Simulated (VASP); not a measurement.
# GaIr (Pm-3m) in VASP: notebook

The runs below take GaIr through relaxation of the atoms, with r2SCAN.

All numbers are computed with VASP 6.6.1; they aren't measurements. Logs are shortened: lines on timing, memory, paths and dates and some standing lists are left out, and cuts for length are marked.

### Step 1. The cell of the first run

Symmetry: Pm-3m, No. 221, cubic system. Conventional cell: a = 2.985 Å, b = 2.985 Å, c = 2.985 Å, α = 90.00°, β = 90.00°, γ = 90.00°. Within 3.4 Å of Ga (site symmetry m-3m) lie 8 Ir at 2.59 Å and 6 Ga at 2.99 Å. Ir (site symmetry m-3m) has 8 Ga at 2.59 Å and 6 Ir at 2.99 Å within 3.4 Å.

### Step 2. Relaxation of the atoms, r2SCAN

File POSCAR:

```
GaIr
1.0
    2.9850618400      0.0000000000      0.0000000000
    0.0000000000      2.9850618400      0.0000000000
    0.0000000000      0.0000000000      2.9850618400
Ga Ir
1 1
Direct
    0.0000000000      0.0000000000      0.0000000000
    0.5000000000      0.5000000000      0.5000000000
```

File INCAR.step1:

```
ALGO = Normal ; EDIFF = 1E-4
ENCUT = 520 ; GGA = PE
ISMEAR = -1 ; LASPH = True
LCHARG = False ; LREAL = False
LWAVE = True ; NELM = 100
PREC = Accurate ; SIGMA = 0.1
```

File INCAR.step2:

```
ALGO = Normal ; EDIFF = 1E-6
EDIFFG = -0.01 ; ENCUT = 520
IBRION = 2 ; ISIF = 2
ISMEAR = -1 ; ISTART = 1
LASPH = True ; LCHARG = False
LMIXTAU = True ; LREAL = False
LWAVE = False ; METAGGA = R2SCAN
NELM = 100 ; NSW = 50
PREC = Accurate ; SIGMA = 0.1
```

File KPOINTS:

```
k-points
0
Gamma
  11 11 11
```

Potentials or basis: VASP PAW PBE potentials, release 64 (Ga_d, Ir).

Command:

```sh
> cat potpaw_PBE.64/Ga_d/POTCAR potpaw_PBE.64/Ir/POTCAR > POTCAR
> cp INCAR.step1 INCAR
> mpirun -np 1 vasp_std > vasp.out
> cp INCAR.step2 INCAR
> mpirun -np 1 vasp_std > vasp.out
```

OUTCAR:

```text
EDIFF = 1E-6
   EDIFFG = -0.01
   ENCUT = 520
   IBRION = 2
   ISIF = 2
   ISMEAR = -1
   ISTART = 1
   LASPH = True
   LREAL = False
   METAGGA = R2SCAN
   NELM = 100
   NSW = 50
   PREC = Accurate

 ion  position               nearest neighbor table
   1  0.000  0.000  0.000-   2 2.59   2 2.59   2 2.59   2 2.59   2 2.59   2 2.59   2 2.59   2 2.59

   2  0.500  0.500  0.500-   1 2.59   1 2.59   1 2.59   1 2.59   1 2.59   1 2.59   1 2.59   1 2.59

  LATTYP: Found a simple cubic cell.
 ALAT       =     2.9850618400

  Lattice vectors:

 A1 = (   2.9850618400,   0.0000000000,   0.0000000000)
 A2 = (   0.0000000000,   2.9850618400,   0.0000000000)
 A3 = (   0.0000000000,   0.0000000000,   2.9850618400)

Analysis of symmetry for initial positions (statically):
=====================================================================
 Subroutine PRICEL returns:
 Original cell was already a primitive cell.

 Routine SETGRP: Setting up the symmetry group for a
 simple cubic supercell.

 Subroutine GETGRP returns: Found 48 space group operations
 (whereof 48 operations were pure point group operations)
 out of a pool of 48 trial point group operations.

The static configuration has the point symmetry O_h .

Analysis of symmetry for dynamics (positions and initial velocities):
=====================================================================
 Subroutine PRICEL returns:
 Original cell was already a primitive cell.

 Routine SETGRP: Setting up the symmetry group for a
 simple cubic supercell.

 Subroutine GETGRP returns: Found 48 space group operations
 (whereof 48 operations were pure point group operations)
 out of a pool of 48 trial point group operations.

The dynamic configuration has the point symmetry O_h .

 Subroutine INISYM returns: Found 48 space group operations
 (whereof 48 operations are pure point group operations),
 and found     1 'primitive' translations

----------------------------------------------------------------------------------------

                                     Primitive cell

  volume of cell :      26.5987

  direct lattice vectors                    reciprocal lattice vectors
     2.985061840  0.000000000  0.000000000     0.335001435  0.000000000  0.000000000
     0.000000000  2.985061840  0.000000000     0.000000000  0.335001435  0.000000000
     0.000000000  0.000000000  2.985061840     0.000000000  0.000000000  0.335001435

  length of vectors
     2.985061840  2.985061840  2.985061840     0.335001435  0.335001435  0.335001435

  position of ions in fractional coordinates (direct lattice)
     0.000000000  0.000000000  0.000000000
     0.500000000  0.500000000  0.500000000

  ion indices of the primitive-cell ions
   primitive index   ion index
                 1           1
                 2           2

----------------------------------------------------------------------------------------

 KPOINTS: k-points

Automatic generation of k-mesh.
 Grid dimensions read from file:
 generate k-points for:   11   11   11

 Generating k-lattice:

  Cartesian coordinates                     Fractional coordinates (reciprocal lattice)
     0.030454676  0.000000000  0.000000000     0.090909091  0.000000000  0.000000000
     0.000000000  0.030454676  0.000000000     0.000000000  0.090909091  0.000000000
     0.000000000  0.000000000  0.030454676     0.000000000  0.000000000  0.090909091

  Length of vectors
     0.030454676  0.030454676  0.030454676

  Shift w.r.t. Gamma in fractional coordinates (k-lattice)
     0.000000000  0.000000000  0.000000000

 Subroutine IBZKPT returns following result:
 ===========================================

 Found     56 irreducible k-points:

 Following reciprocal coordinates:
            Coordinates               Weight
  0.000000  0.000000  0.000000      1.000000
  0.090909  0.000000  0.000000      6.000000
  0.181818  0.000000  0.000000      6.000000
  0.272727  0.000000  0.000000      6.000000
  0.363636  0.000000  0.000000      6.000000
  0.454545  0.000000  0.000000      6.000000
[... 16 lines left out ...]
  0.181818  0.090909  0.090909     24.000000
  0.272727  0.090909  0.090909     24.000000
 [... further k-points ...]
   k-points           NKPTS =     56   k-points in BZ     NKDIM =     56   number of bands    NBANDS=     15
   number of dos      NEDOS =    301   number of ions     NIONS =      2
   total plane-waves  NPLWV =  13824
   dimension x,y,z NGX =    24 NGY =   24 NGZ =   24
   dimension x,y,z NGXF=    48 NGYF=   48 NGZF=   48
   ions per type =               1   1
   NGX,Y,Z   is equivalent  to a cutoff of  13.37, 13.37, 13.37 a.u.
   NGXF,Y,Z  is equivalent  to a cutoff of  26.73, 26.73, 26.73 a.u.
 SYSTEM =  unknown system
   PREC   = accura    normal or accurate (medium, high low for compatibility)
   ISTART =      1    job   : 0-new  1-cont  2-samecut
   ICHARG =      0    charge: 1-file 2-atom 10-const
   ISPIN  =      1    spin polarized calculation?
   LNONCOLLINEAR =      F non collinear calculations
   LSORBIT =      F    spin-orbit coupling
   LASPH  =      T    aspherical Exc in radial PAW
   ENCUT  =  520.0 eV  38.22 Ry    6.18 a.u.   5.55  5.55  5.55*2*pi/ulx,y,z
   NELM   =    100;   NELMIN=  2; NELMDL=  0     # of ELM steps
   EDIFF  = 0.1E-05   stopping-criterion for ELM
   LREAL  =      F    real-space projection
   EDIFFG = -.1E-01   stopping-criterion for IOM
   NSW    =     50    number of steps for IOM
   IBRION =      2    ionic relax: 0-MD 1-quasi-New 2-CG
   NFREE  =      1    steps in history (QN), initial steepest desc. (CG)
   ISIF   =      2    stress and relaxation
   ISYM   =      2    0-nonsym 1-usesym 2-fastsym
   POTIM  = 0.5000    time-step for ionic-motion
   TEBEG  =    0.0;   TEEND  =   0.0 temperature during run
   PSTRESS=    0.0 pullay stress
   NELECT =      22.0000    total number of electrons
   NUPDOWN=      -1.0000    fix difference up-down
   EMIN   =  10.00;   EMAX   =-10.00  energy-range for DOS
   EFERMI =   0.00;   METHOD = LEGACY
   ISMEAR =    -1;   SIGMA  =   0.10  broadening in eV -4-tet -1-fermi 0-gaus
   EFERMI_NEDOS =   21; number of points for ismear=-14 and -15
   IALGO  =     38    algorithm
   IMIX   =      4    mixing-type and parameters
     AMIX     =   0.40;   BMIX     =  1.00
     AMIX_MAG =   1.60;   BMIX_MAG =  1.00
  volume/ion in A,a.u.               =      13.30        89.75
  Fermi-wavevector in a.u.,A,eV,Ry     =   1.536723  2.903986 32.130417  2.361519
  Thomas-Fermi vector in A             =   2.643332
   LORBIT       =      0    0 simple, 1 ext, 2 COOP (PROOUT), +10 PAW based schemes
   METAGGA = R2SCAN    functional components
   LHFCALC =     F    Hartree Fock is set to
   AEXX    =    0.0000 exact exchange contribution
   IVDW    =     0    specifies the selected vdW correction
   LEPSILON=     F    determine dielectric tensor
   LRPA    =     F    only Hartree local field effects (RPA)
 conjugate gradient relaxation of ions
 non-spin polarized calculation
  energy-cutoff  :      520.00
  volume of cell :       26.60
 maximum number of plane-waves:       739
 NGX is ok and might be reduce to    24
   NGX = 11   NGY = 11   NGZ = 11

 number of electron      21.9999993 magnetization

 Free energy of the ion-electron system (eV)
  ---------------------------------------------------
  ext. energy  EPLUGINS =         0.00000000
  ---------------------------------------------------
  free energy    TOTEN  =       -64.67334191 eV

  energy without entropy =      -64.65353498  energy(sigma->0) =      -64.66343844

 E-fermi :  10.4245     XC(G=0): -15.0900

 val. band max:       10.3898860956   @ k =   0.4545   0.4545   0.0909
 cond. band min:      10.5466066130   @ k =   0.3636   0.0000   0.0000
 fundamental gap:      0.1567205174
 Fermi energy:        10.4244716250

 k-point     1 :       0.0000    0.0000    0.0000
  band No.  band energies     occupation
      1      -5.9552      2.00000
      2      -5.9552      2.00000
      3      -5.6628      2.00000
      4      -5.6628      2.00000
      5      -5.6628      2.00000
      6      -3.4926      2.00000
      7       4.7161      2.00000
      8       4.7161      2.00000
      9       8.7001      2.00000
     10       8.7001      2.00000
     11       8.7001      2.00000
     12      14.4597      0.00000
     13      14.4597      0.00000
     14      14.4597      0.00000
     15      20.9050      0.00000

 k-point     2 :       0.0909    0.0000    0.0000
  band No.  band energies     occupation
      1      -5.9487      2.00000
      2      -5.9333      2.00000
      3      -5.6672      2.00000
      4      -5.6672      2.00000
      5      -5.6599      2.00000
      6      -3.3140      2.00000
      7       4.7429      2.00000
      8       4.7610      2.00000
      9       8.4146      2.00000
     10       8.4146      2.00000
     11       8.7039      2.00000
     12      13.5669      0.00000
     13      14.9186      0.00000
     14      14.9186      0.00000
     15      21.5115      0.00000

 k-point     3 :       0.1818    0.0000    0.0000
  band No.  band energies     occupation
      1      -5.9312      2.00000
      2      -5.8751      2.00000
      3      -5.6788      2.00000
      4      -5.6788      2.00000
      5      -5.6521      2.00000
      6      -2.7872      2.00000
      7       4.7842      2.00000
      8       4.8167      2.00000
      9       7.7825      2.00000
     10       7.7825      2.00000
     11       8.7141      2.00000
     12      11.9743      0.00000
     13      16.0750      0.00000
     14      16.0750      0.00000
     15      21.9692      0.00000
[... 343 lines left out ...]
 k-point    23 :       0.1818    0.0909    0.0909
  band No.  band energies     occupation
      1      -5.8985      2.00000
      2      -5.8555      2.00000
      3      -5.6953      2.00000
      4      -5.6890      2.00000
      5      -5.6614      2.00000
      6      -2.4378      2.00000
      7       4.9070      2.00000
      8       4.9284      2.00000
      9       7.3387      2.00000
     10       7.6182      2.00000
     11       8.3185      2.00000
     12      12.7522      0.00000
     13      15.2061      0.00000
     14      15.6036      0.00000
     15      22.7558      0.00000

 k-point    24 :       0.2727    0.0909    0.0909
  band No.  band energies     occupation
      1      -5.8790      2.00000
      2      -5.7812      2.00000
      3      -5.7212      2.00000
      4      -5.7050      2.00000
      5      -5.6574      2.00000
      6      -1.6060      2.00000
      7       4.5539      2.00000
      8       5.0545      2.00000
      9       6.9262      2.00000
     10       6.9649      2.00000
     11       8.3817      2.00000
     12      11.4209      0.00009
     13      16.3408      0.00000
     14      16.9762      0.00000
     15      21.7977      0.00000

 [... further k-points ...]

------------------------ aborting loop because EDIFF is reached ----------------------------------------

  FORCE on cell =-STRESS in cart. coord.  units (eV):
  Direction    XX          YY          ZZ          XY          YZ          ZX
  --------------------------------------------------------------------------------------
  -------------------------------------------------------------------------------------
  Total        2.0291142      2.0291142      2.0291142     -0.0000000      0.0000000     -0.0000000
  in kB      122.2241627    122.2241627    122.2241627     -0.0000000      0.0000000     -0.0000000
  external PRESSURE =     122.2241627 kB  Pullay stress =       0.0000000 kB

 VOLUME and BASIS-vectors are now :
 -----------------------------------------------------------------------------
  energy-cutoff  :      520.00
  volume of cell :       26.60
      direct lattice vectors                 reciprocal lattice vectors
     2.985061840  0.000000000  0.000000000     0.335001435  0.000000000  0.000000000
     0.000000000  2.985061840  0.000000000     0.000000000  0.335001435  0.000000000
     0.000000000  0.000000000  2.985061840     0.000000000  0.000000000  0.335001435

 POSITION                                       TOTAL-FORCE (eV/Angst)
 -----------------------------------------------------------------------------------
      0.00000      0.00000      0.00000         0.000000      0.000000      0.000000
      1.49253      1.49253      1.49253         0.000000      0.000000      0.000000
 -----------------------------------------------------------------------------------
    total drift:                                0.000000      0.000000     -0.000000

  FREE ENERGIE OF THE ION-ELECTRON SYSTEM (eV)
  ---------------------------------------------------
  free  energy   TOTEN  =       -64.6733419059 eV

  energy  without entropy=      -64.6535349804  energy(sigma->0) =      -64.66343844

 reached required accuracy - stopping structural energy minimisation
```

It took 31 s on 1 thread of Intel Xeon Platinum 8488C (Sapphire Rapids), shared host; peak memory 0.16 GiB.

Results:

```
Free energy             : -64.6733 eV
Pressure after relaxing : 12.2 GPa
Band gap on the k mesh  : zero (bands 11 and 12 overlap by 0.32 eV)
```

Final structure:
```
Ga Ir
1.0
     2.98506    0.00000    0.00000
     0.00000    2.98506    0.00000
     0.00000    0.00000    2.98506
Ga Ir
1 1
Direct
  0.00000 0.00000 0.00000
  0.50000 0.50000 0.50000
```

Caveat: the relaxation stopped at its first step, so nothing moved; the PAW data sets were made with another functional, which shifts forces and pressure a little; spin-orbit coupling is left out, which moves the levels of the heavy elements.

### Step 3. Relaxation of the atoms, r2SCAN

This run uses another cell than the first one, of 13.58 Å³/atom.

File POSCAR:

```
GaIr
1.0
    3.0056491200      0.0000000000      0.0000000000
    0.0000000000      3.0056491200      0.0000000000
    0.0000000000      0.0000000000      3.0056491200
Ga Ir
1 1
Direct
    0.0000000000      0.0000000000      0.0000000000
    0.5000000000      0.5000000000      0.5000000000
```

File INCAR.step1:

```
SYSTEM = GaIr
PREC = Accurate
ENCUT = 520
ISMEAR = -1
SIGMA = 0.1
LREAL = .False.
LASPH = .True.
NELM = 80
GGA = PE
ALGO = Normal
EDIFF = 1E-4
LWAVE = .True.
LCHARG = .False.
```

File INCAR.step2:

```
SYSTEM = GaIr
PREC = Accurate
ENCUT = 520
EDIFF = 1E-7
ISMEAR = -1
SIGMA = 0.1
LREAL = .False.
LASPH = .True.
NELM = 80
ALGO = Normal
ISIF = 2
LWAVE = .False.
LCHARG = .False.
METAGGA = R2SCAN
LMIXTAU = .True.
IBRION = 2
NSW = 50
EDIFFG = -0.01
ISTART = 1
```

File KPOINTS:

```
regular mesh
0
Gamma
  11 11 11
  0 0 0
```

Potentials or basis: VASP PAW PBE potentials, release 64 (Ga_d, Ir).

Command:

```sh
> cat potpaw_PBE.64/Ga_d/POTCAR potpaw_PBE.64/Ir/POTCAR > POTCAR
> cp INCAR.step1 INCAR
> mpirun -np 1 vasp_std > vasp.out
> cp INCAR.step2 INCAR
> mpirun -np 1 vasp_std > vasp.out
```

It took 36 s on 1 thread of Intel Xeon Platinum 8488C (Sapphire Rapids), shared host; peak memory 0.16 GiB.

It converged, with:

```yaml
Free_energy: -64.7050 eV
Pressure_after_relaxing: 6.3 GPa
Band_gap_on_the_k_mesh: zero (bands 11 and 12 overlap by 0.30 eV)
```

Final structure:
```
CELL_PARAMETERS angstrom
3.00565 0.00000 0.00000
0.00000 3.00565 0.00000
0.00000 0.00000 3.00565
ATOMIC_POSITIONS crystal
Ga 0.00000 0.00000 0.00000
Ir 0.50000 0.50000 0.50000
```

Levels at points of the mesh, in eV from the Fermi level:
```csv
k point,band 8,band 9,band 10,band 11,band 12,band 13,band 14,band 15
"(0.00, 0.00, 0.00)",-5.53,-1.67,-1.67,-1.67,4.03,4.03,4.03,10.19
```

Caveat: the relaxation stopped at its first step, so nothing moved; the PAW data sets were made with another functional, which shifts forces and pressure a little; spin-orbit coupling is left out, which moves the levels of the heavy elements.

### Step 4. Relaxation of the atoms, r2SCAN

This run uses another cell than the first one, of 13.85 Å³/atom.

File POSCAR:

```
GaIr
1.0
    3.0259581800      0.0000000000      0.0000000000
    0.0000000000      3.0259581800      0.0000000000
    0.0000000000      0.0000000000      3.0259581800
Ga Ir
1 1
Direct
    0.0000000000      0.0000000000      0.0000000000
    0.5000000000      0.5000000000      0.5000000000
```

File INCAR.step1:

```
  PREC = Accurate
  ENCUT = 520
  ISMEAR = -1
  SIGMA = 0.1
  LREAL = False
  LASPH = True
  NELM = 100
  GGA = PE
  ALGO = Normal
  EDIFF = 1E-4
  LWAVE = True
  LCHARG = False
```

File INCAR.step2:

```
  PREC = Accurate
  ENCUT = 520
  EDIFF = 1E-6
  ISMEAR = -1
  SIGMA = 0.1
  LREAL = False
  LASPH = True
  NELM = 100
  ALGO = Normal
  ISIF = 2
  LWAVE = False
  LCHARG = False
  METAGGA = R2SCAN
  LMIXTAU = True
  IBRION = 2
  NSW = 50
  EDIFFG = -0.01
  ISTART = 1
```

File KPOINTS:

```
Automatic mesh
0
Gamma
  11 11 11
```

Command:

```sh
> cat potpaw_PBE.64/Ga_d/POTCAR potpaw_PBE.64/Ir/POTCAR > POTCAR
> cp INCAR.step1 INCAR
> mpirun -np 1 vasp_std > vasp.out
> cp INCAR.step2 INCAR
> mpirun -np 1 vasp_std > vasp.out
```

Run time: 47 s. Hardware: 1 thread of Intel Xeon Platinum 8488C (Sapphire Rapids), shared host; peak memory 0.16 GiB.

It converged, with:

```
Free energy             : -64.7174 eV
Pressure after relaxing : 1.0 GPa
Band gap on the k mesh  : zero (bands 11 and 12 overlap by 0.29 eV)
```

Final structure:
```yaml
crystal:
  lattice:
    - [3.02596, 0.00000, 0.00000]
    - [0.00000, 3.02596, 0.00000]
    - [0.00000, 0.00000, 3.02596]
  atoms:
    - { symbol: Ga, position: [0.00000, 0.00000, 0.00000] }
    - { symbol: Ir, position: [0.50000, 0.50000, 0.50000] }
```

Levels at points of the mesh, in eV from the Fermi level:
| k point | band 7 | band 8 | band 9 | band 10 | band 11 | band 12 | band 13 | band 14 | band 15 |
| --- | --- | --- | --- | --- | --- | --- | --- | --- | --- |
| (0.00, 0.00, 0.00) | -5.37 | -5.37 | -1.63 | -1.63 | -1.63 | 4.02 | 4.02 | 4.02 | 9.90 |

Caveat: the relaxation stopped at its first step, so nothing moved; the PAW data sets were made with another functional, which shifts forces and pressure a little; spin-orbit coupling is left out, which moves the levels of the heavy elements.

(Continued in part 2 of 2.)

The gap in the log of VASP goes by the Fermi energy; the results here count the filled bands.